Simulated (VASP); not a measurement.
# InSn2Te3 (P-3m1) in VASP: notebook

The runs below take InSn2Te3 through single point, with r2SCAN.

Everything below comes from runs of VASP 6.6.1. Logs are shortened: lines on timing, memory, paths and dates and some standing lists are left out, and cuts for length are marked.

## 1. The cell of the first run

Symmetry: P-3m1, No. 164, trigonal system. The conventional cell has a = 4.369 Å, b = 4.369 Å, c = 10.777 Å, α = 90.00°, β = 90.00°, γ = 120.00°. Within 4.1 Å of In (site symmetry -3m) lie 6 Te at 3.09 Å. Sn (site symmetry 3m) has 6 Te at 3.09 to 3.11 Å within 4.1 Å. Within 4.1 Å of Te (site symmetry 3m) lie 3 Sn at 3.09 Å and 3 In at 3.09 Å. Within 4.1 Å of Te (site symmetry -3m) lie 6 Sn at 3.11 Å.

## 2. Single point, r2SCAN

Contents of POSCAR:

```
InSn2Te3
1.0
    4.3686650670      0.0000000000      0.0000000000
   -2.1843320437      3.7833751016      0.0000000000
    0.0000000000      0.0000000000     10.7769009017
In Sn Te
1 2 3
Direct
    0.0000000000      0.0000000000      0.0000000000
    0.3333333333      0.6666666667      0.6686670000
    0.6666666667      0.3333333333      0.3313330000
    0.3333333333      0.6666666667      0.1657570000
    0.6666666667      0.3333333333      0.8342430000
    0.0000000000      0.0000000000      0.5000000000
```

Contents of INCAR.step1:

```
SYSTEM = InSn2Te3
PREC     = Accurate       ! precision mode
ENCUT    = 520            ! plane-wave cutoff, eV
ISMEAR   = -1             ! smearing method
SIGMA    = 0.1            ! smearing width, eV
LREAL    = .False.        ! projectors in reciprocal space
LASPH    = .True.         ! aspherical terms in the spheres
NELM     = 60             ! most SCF steps
NBANDS   = 38             ! bands
GGA      = PE             ! functional
ALGO     = Normal         ! electronic algorithm
EDIFF    = 1E-4           ! SCF threshold, eV
LWAVE    = .True.         ! write WAVECAR
LCHARG   = .False.        ! write CHGCAR
```

Contents of INCAR.step2:

```
SYSTEM = InSn2Te3
PREC     = Accurate       ! precision mode
ENCUT    = 520            ! plane-wave cutoff, eV
EDIFF    = 1E-6           ! SCF threshold, eV
ISMEAR   = -1             ! smearing method
SIGMA    = 0.1            ! smearing width, eV
LREAL    = .False.        ! projectors in reciprocal space
LASPH    = .True.         ! aspherical terms in the spheres
NELM     = 60             ! most SCF steps
ALGO     = Normal         ! electronic algorithm
ISIF     = 2              ! what is computed and relaxed
LWAVE    = .False.        ! write WAVECAR
LCHARG   = .False.        ! write CHGCAR
METAGGA  = R2SCAN         ! meta-GGA
LMIXTAU  = .True.       
NBANDS   = 38             ! bands
ISTART   = 1
```

Contents of KPOINTS:

```
Automatic mesh
0
Gamma
  6 6 2
  0 0 0
```

Potentials or basis: VASP PAW PBE potentials, release 64 (In_d, Sn_d, Te).

On the command line:

```
$ cat potpaw_PBE.64/In_d/POTCAR potpaw_PBE.64/Sn_d/POTCAR potpaw_PBE.64/Te/POTCAR > POTCAR
$ cp INCAR.step1 INCAR
$ mpirun -np 1 vasp_std > vasp.out
$ cp INCAR.step2 INCAR
$ mpirun -np 1 vasp_std > vasp.out
```

OUTCAR:

```text
SYSTEM = InSn2Te3
   PREC = Accurate
   ENCUT = 520
   EDIFF = 1E-6
   ISMEAR = -1
   LREAL = .False.
   LASPH = .True.
   NELM = 60
   ISIF = 2
   METAGGA = R2SCAN
   ISTART = 1

 ion  position               nearest neighbor table
   1  0.000  0.000  0.000-   4 3.09   5 3.09   4 3.09   5 3.09   5 3.09   4 3.09
   2  0.333  0.667  0.669-   5 3.09   5 3.09   5 3.09   6 3.11   6 3.11   6 3.11
   3  0.667  0.333  0.331-   4 3.09   4 3.09   4 3.09   6 3.11   6 3.11   6 3.11
   4  0.333  0.667  0.166-   3 3.09   3 3.09   3 3.09   1 3.09   1 3.09   1 3.09
   5  0.667  0.333  0.834-   2 3.09   2 3.09   2 3.09   1 3.09   1 3.09   1 3.09
   6  0.000  0.000  0.500-   2 3.11   3 3.11   2 3.11   3 3.11   3 3.11   2 3.11

  LATTYP: Found a hexagonal cell.
 ALAT       =     4.3686650670
 C/A-ratio  =     2.4668636154

  Lattice vectors:

 A1 = (   4.3686650670,   0.0000000000,   0.0000000000)
 A2 = (  -2.1843320437,   3.7833751016,   0.0000000000)
 A3 = (   0.0000000000,   0.0000000000,  10.7769009017)

Analysis of symmetry for initial positions (statically):
=====================================================================
 Subroutine PRICEL returns:
 Original cell was already a primitive cell.

 Routine SETGRP: Setting up the symmetry group for a
 hexagonal supercell.

 Subroutine GETGRP returns: Found 12 space group operations
 (whereof 12 operations were pure point group operations)
 out of a pool of 24 trial point group operations.

The static configuration has the point symmetry D_3d.

Analysis of symmetry for dynamics (positions and initial velocities):
=====================================================================
 Subroutine PRICEL returns:
 Original cell was already a primitive cell.

 Routine SETGRP: Setting up the symmetry group for a
 hexagonal supercell.

 Subroutine GETGRP returns: Found 12 space group operations
 (whereof 12 operations were pure point group operations)
 out of a pool of 24 trial point group operations.

The dynamic configuration has the point symmetry D_3d.

 Subroutine INISYM returns: Found 12 space group operations
 (whereof 12 operations are pure point group operations),
 and found     1 'primitive' translations

----------------------------------------------------------------------------------------

                                     Primitive cell

  volume of cell :     178.1238

  direct lattice vectors                    reciprocal lattice vectors
     4.368665067  0.000000000  0.000000000     0.228902876  0.132157102  0.000000000
    -2.184332044  3.783375102  0.000000000     0.000000000  0.264314263  0.000000000
     0.000000000  0.000000000 10.776900902     0.000000000  0.000000000  0.092791055

  length of vectors
     4.368665067  4.368664972 10.776900902     0.264314257  0.264314263  0.092791055

  position of ions in fractional coordinates (direct lattice)
     0.000000000  0.000000000  0.000000000
     0.333333333  0.666666667  0.668667000
     0.666666667  0.333333333  0.331333000
     0.333333333  0.666666667  0.165757000
     0.666666667  0.333333333  0.834243000
     0.000000000  0.000000000  0.500000000

  ion indices of the primitive-cell ions
   primitive index   ion index
                 1           1
                 2           2
                 3           3
                 4           4
                 5           5
                 6           6

----------------------------------------------------------------------------------------

 KPOINTS: Automatic mesh

Automatic generation of k-mesh.
 Grid dimensions read from file:
 generate k-points for:    6    6    2

 Generating k-lattice:

  Cartesian coordinates                     Fractional coordinates (reciprocal lattice)
     0.038150479  0.022026184  0.000000000     0.166666667  0.000000000  0.000000000
     0.000000000  0.044052377  0.000000000     0.000000000  0.166666667  0.000000000
     0.000000000  0.000000000  0.046395527     0.000000000  0.000000000  0.500000000

  Length of vectors
     0.044052376  0.044052377  0.046395527

  Shift w.r.t. Gamma in fractional coordinates (k-lattice)
     0.000000000  0.000000000  0.000000000

 Subroutine IBZKPT returns following result:
 ===========================================

 Found     14 irreducible k-points:

 Following reciprocal coordinates:
            Coordinates               Weight
  0.000000  0.000000  0.000000      1.000000
  0.166667  0.000000  0.000000      6.000000
  0.333333  0.000000  0.000000      6.000000
  0.500000  0.000000  0.000000      3.000000
  0.166667  0.166667  0.000000      6.000000
  0.333333  0.166667  0.000000     12.000000
  0.333333  0.333333  0.000000      2.000000
  0.000000  0.000000  0.500000      1.000000
  0.166667  0.000000  0.500000      6.000000
  0.333333  0.000000  0.500000      6.000000
  0.500000  0.000000  0.500000      3.000000
  0.166667  0.166667  0.500000      6.000000
  0.333333  0.166667  0.500000     12.000000
  0.333333  0.333333  0.500000      2.000000
   k-points           NKPTS =     14   k-points in BZ     NKDIM =     14   number of bands    NBANDS=     38
   number of dos      NEDOS =    301   number of ions     NIONS =      6
   total plane-waves  NPLWV =  81920
   dimension x,y,z NGX =    32 NGY =   32 NGZ =   80
   dimension x,y,z NGXF=    64 NGYF=   64 NGZF=  160
   ions per type =               1   2   3
   NGX,Y,Z   is equivalent  to a cutoff of  12.18, 12.18, 12.34 a.u.
   NGXF,Y,Z  is equivalent  to a cutoff of  24.35, 24.35, 24.68 a.u.
 SYSTEM =  InSn2Te3
   PREC   = accura    normal or accurate (medium, high low for compatibility)
   ISTART =      1    job   : 0-new  1-cont  2-samecut
   ICHARG =      0    charge: 1-file 2-atom 10-const
   ISPIN  =      1    spin polarized calculation?
   LNONCOLLINEAR =      F non collinear calculations
   LSORBIT =      F    spin-orbit coupling
   LASPH  =      T    aspherical Exc in radial PAW
   ENCUT  =  520.0 eV  38.22 Ry    6.18 a.u.   8.12  8.12 20.04*2*pi/ulx,y,z
   NELM   =     60;   NELMIN=  2; NELMDL=  0     # of ELM steps
   EDIFF  = 0.1E-05   stopping-criterion for ELM
   LREAL  =      F    real-space projection
   EDIFFG = 0.1E-04   stopping-criterion for IOM
   NSW    =      0    number of steps for IOM
   IBRION =     -1    ionic relax: 0-MD 1-quasi-New 2-CG
   NFREE  =      0    steps in history (QN), initial steepest desc. (CG)
   ISIF   =      2    stress and relaxation
   ISYM   =      2    0-nonsym 1-usesym 2-fastsym
   POTIM  = 0.5000    time-step for ionic-motion
   TEBEG  =    0.0;   TEEND  =   0.0 temperature during run
   PSTRESS=    0.0 pullay stress
   NELECT =      59.0000    total number of electrons
   NUPDOWN=      -1.0000    fix difference up-down
   EMIN   =  10.00;   EMAX   =-10.00  energy-range for DOS
   EFERMI =   0.00;   METHOD = LEGACY
   ISMEAR =    -1;   SIGMA  =   0.10  broadening in eV -4-tet -1-fermi 0-gaus
   EFERMI_NEDOS =   21; number of points for ismear=-14 and -15
   IALGO  =     38    algorithm
   IMIX   =      4    mixing-type and parameters
     AMIX     =   0.40;   BMIX     =  1.00
     AMIX_MAG =   1.60;   BMIX_MAG =  1.00
  volume/ion in A,a.u.               =      29.69       200.34
  Fermi-wavevector in a.u.,A,eV,Ry     =   1.132708  2.140509 17.456663  1.283029
  Thomas-Fermi vector in A             =   2.269410
   LORBIT       =      0    0 simple, 1 ext, 2 COOP (PROOUT), +10 PAW based schemes
   METAGGA = R2SCAN    functional components
   LHFCALC =     F    Hartree Fock is set to
   AEXX    =    0.0000 exact exchange contribution
   IVDW    =     0    specifies the selected vdW correction
   LEPSILON=     F    determine dielectric tensor
   LRPA    =     F    only Hartree local field effects (RPA)
 non-spin polarized calculation
  energy-cutoff  :      520.00
  volume of cell :      178.12
 maximum number of plane-waves:      4823
   NGX = 17   NGY = 17   NGZ = 41

 number of electron      59.0000017 magnetization

 Free energy of the ion-electron system (eV)
  ---------------------------------------------------
  ext. energy  EPLUGINS =         0.00000000
  ---------------------------------------------------
  free energy    TOTEN  =      -150.07242655 eV

  energy without entropy =     -150.02343289  energy(sigma->0) =     -150.04792972

 E-fermi :   7.1038     XC(G=0): -10.2641

 val. band max:        7.0340928288   @ k =   0.3333   0.1667   0.0000
 cond. band min:       7.1508769662   @ k =   0.3333   0.3333   0.5000
 fundamental gap:      0.1167841374
 Fermi energy:         7.1037746354

 k-point     1 :       0.0000    0.0000    0.0000
  band No.  band energies     occupation
      1     -15.2957      2.00000
      2     -15.2957      2.00000
      3     -15.2919      2.00000
      4     -15.2919      2.00000
      5     -15.2734      2.00000
      6     -15.2734      2.00000
[... 30 lines left out ...]
     37      11.7105      0.00000
     38      11.8154      0.00000

 k-point     2 :       0.1667    0.0000    0.0000
  band No.  band energies     occupation
      1     -15.2995      2.00000
      2     -15.2944      2.00000
      3     -15.2943      2.00000
      4     -15.2905      2.00000
      5     -15.2745      2.00000
      6     -15.2721      2.00000
[... 30 lines left out ...]
     37      11.1564      0.00000
     38      11.3090      0.00000

 k-point     3 :       0.3333    0.0000    0.0000
  band No.  band energies     occupation
      1     -15.3074      2.00000
      2     -15.2998      2.00000
      3     -15.2928      2.00000
      4     -15.2878      2.00000
      5     -15.2765      2.00000
      6     -15.2729      2.00000
[... 30 lines left out ...]
     37      12.1578      0.00000
[... 371 lines left out ...]
 k-point    13 :       0.3333    0.1667    0.5000
  band No.  band energies     occupation
      1     -15.3079      2.00000
      2     -15.3006      2.00000
      3     -15.2947      2.00000
      4     -15.2894      2.00000
      5     -15.2751      2.00000
      6     -15.2722      2.00000
[... 30 lines left out ...]
     37      11.6478      0.00000
     38      12.3084      0.00000

 k-point    14 :       0.3333    0.3333    0.5000
  band No.  band energies     occupation
      1     -15.3046      2.00000
      2     -15.2989      2.00000
      3     -15.2989      2.00000
      4     -15.2922      2.00000
      5     -15.2707      2.00000
      6     -15.2706      2.00000
[... 30 lines left out ...]
     37      12.5407      0.00000
     38      12.6517      0.00000

------------------------ aborting loop because EDIFF is reached ----------------------------------------

  FORCE on cell =-STRESS in cart. coord.  units (eV):
  Direction    XX          YY          ZZ          XY          YZ          ZX
  --------------------------------------------------------------------------------------
  -------------------------------------------------------------------------------------
  Total        3.1390873      3.1390876      3.5245664      0.0000004      0.0000000      0.0000000
  in kB       28.2352697     28.2352723     31.7025530      0.0000037      0.0000000      0.0000000
  external PRESSURE =      29.3910316 kB  Pullay stress =       0.0000000 kB

 VOLUME and BASIS-vectors are now :
 -----------------------------------------------------------------------------
  energy-cutoff  :      520.00
  volume of cell :      178.12
      direct lattice vectors                 reciprocal lattice vectors
     4.368665067  0.000000000  0.000000000     0.228902876  0.132157102  0.000000000
    -2.184332044  3.783375102  0.000000000     0.000000000  0.264314263  0.000000000
     0.000000000  0.000000000 10.776900902     0.000000000  0.000000000  0.092791055

 POSITION                                       TOTAL-FORCE (eV/Angst)
 -----------------------------------------------------------------------------------
      0.00000      0.00000      0.00000         0.000000      0.000000      0.000000
      0.00000      2.52225      7.20616         0.000000     -0.000000      0.006388
      2.18433      1.26113      3.57074        -0.000000      0.000000     -0.006388
      0.00000      2.52225      1.78635        -0.000000      0.000000     -0.048537
      2.18433      1.26113      8.99055         0.000000     -0.000000      0.048537
      0.00000      0.00000      5.38845         0.000000      0.000000      0.000000
 -----------------------------------------------------------------------------------
    total drift:                               -0.000000      0.000000     -0.000000

  FREE ENERGIE OF THE ION-ELECTRON SYSTEM (eV)
  ---------------------------------------------------
  free  energy   TOTEN  =      -150.0724265511 eV

  energy  without entropy=     -150.0234328898  energy(sigma->0) =     -150.04792972
```

Run time: 3.5 min. Hardware: 1 thread of Intel Xeon Platinum 8559C (Emerald Rapids), shared host; peak memory 0.35 GiB.

Results:

```yaml
Free_energy: -150.0724 eV
Pressure: 2.9 GPa
Largest_force: 0.049 eV/Å
Band_gap_on_the_k_mesh: zero (an odd number of electrons rules out a gap without spin polarisation)
```

Forces in eV/Å, atoms in the order of the input:
```
In   0.000  0.000  0.000
Sn   0.000  0.000  0.006
Sn   0.000  0.000 -0.006
Te   0.000  0.000 -0.049
Te   0.000  0.000  0.049
Te   0.000  0.000  0.000
```

Caveat: the PAW data sets were made with another functional, which shifts forces and pressure a little; spin-orbit coupling is left out, which moves the levels of the heavy elements.

## 3. Single point, r2SCAN

This run uses another cell than the first one, of 30.32 Å³/atom.

Edit POSCAR of step 2 so:

```diff
@@ -2,5 +2,5 @@
 1.0
-    4.3686650670      0.0000000000      0.0000000000
-   -2.1843320437      3.7833751016      0.0000000000
-    0.0000000000      0.0000000000     10.7769009017
+    4.3994313276      0.0000000000      0.0000000000
+   -2.1997151705      3.8100194661      0.0000000000
+    0.0000000000      0.0000000000     10.8527970705
 In Sn Te
```

Contents of INCAR.step1:

```
SYSTEM = InSn2Te3
PREC = Accurate
ENCUT = 520
ISMEAR = -1
SIGMA = 0.1
LREAL = .FALSE.
LASPH = .TRUE.
NELM = 100
NBANDS = 38
GGA = PE
ALGO = Normal
EDIFF = 1E-4
LWAVE = .TRUE.
LCHARG = .FALSE.
```

Contents of INCAR.step2:

```
SYSTEM = InSn2Te3
PREC = Accurate
ENCUT = 520
EDIFF = 1E-6
ISMEAR = -1
SIGMA = 0.1
LREAL = .FALSE.
LASPH = .TRUE.
NELM = 100
ALGO = Normal
ISIF = 2
LWAVE = .FALSE.
LCHARG = .FALSE.
METAGGA = R2SCAN
LMIXTAU = .TRUE.
NBANDS = 38
ISTART = 1
```

Contents of KPOINTS:

```
regular mesh
0
G
  6 6 2
  0 0 0
```

Potentials or basis: VASP PAW PBE potentials, release 64 (In_d, Sn_d, Te).

On the command line:

```
$ cat potpaw_PBE.64/In_d/POTCAR potpaw_PBE.64/Sn_d/POTCAR potpaw_PBE.64/Te/POTCAR > POTCAR
$ cp INCAR.step1 INCAR
$ mpirun -np 1 vasp_std > vasp.out
$ cp INCAR.step2 INCAR
$ mpirun -np 1 vasp_std > vasp.out
```

Run time: 5.1 min. Hardware: 1 thread of Intel Xeon Platinum 8559C (Emerald Rapids), shared host; peak memory 0.41 GiB.

The run converged. Its results:

```
Free energy            : -150.1291 eV
Pressure               : 1.8 GPa
Largest force          : 0.025 eV/Å
Band gap on the k mesh : zero (an odd number of electrons rules out a gap without spin polarisation)
```

Forces in eV/Å, atoms in the order of the input:
```
In   0.000  0.000  0.000
Sn   0.000  0.000  0.013
Sn   0.000  0.000 -0.013
Te   0.000  0.000 -0.025
Te   0.000  0.000  0.025
Te   0.000  0.000  0.000
```

Stress tensor (GPa, compression positive):
```
1.68 0.00 0.00
0.00 1.68 0.00
0.00 0.00 1.97
```

Levels at points of the mesh, in eV from the Fermi level:
| k point | band 25 | band 26 | band 27 | band 28 | band 29 | band 30 | band 31 | band 32 | band 33 | band 34 |
| --- | --- | --- | --- | --- | --- | --- | --- | --- | --- | --- |
| (0.00, 0.00, 0.00) | -1.78 | -1.78 | -1.74 | -1.74 | 0.07 | 0.47 | 1.38 | 1.38 | 2.01 | 2.06 |
| (0.50, 0.00, 0.00) | -3.16 | -3.04 | -2.51 | -2.35 | -1.16 | -0.84 | 2.09 | 2.26 | 2.60 | 2.72 |
| (0.00, 0.00, 0.50) | -1.87 | -1.64 | -1.64 | -0.89 | -0.73 | 0.85 | 1.06 | 1.06 | 1.33 | 2.81 |
| (0.50, 0.00, 0.50) | -3.21 | -2.74 | -2.66 | -1.70 | -1.67 | 0.82 | 1.10 | 1.11 | 1.20 | 3.43 |

Caveat: the PAW data sets were made with another functional, which shifts forces and pressure a little; spin-orbit coupling is left out, which moves the levels of the heavy elements.
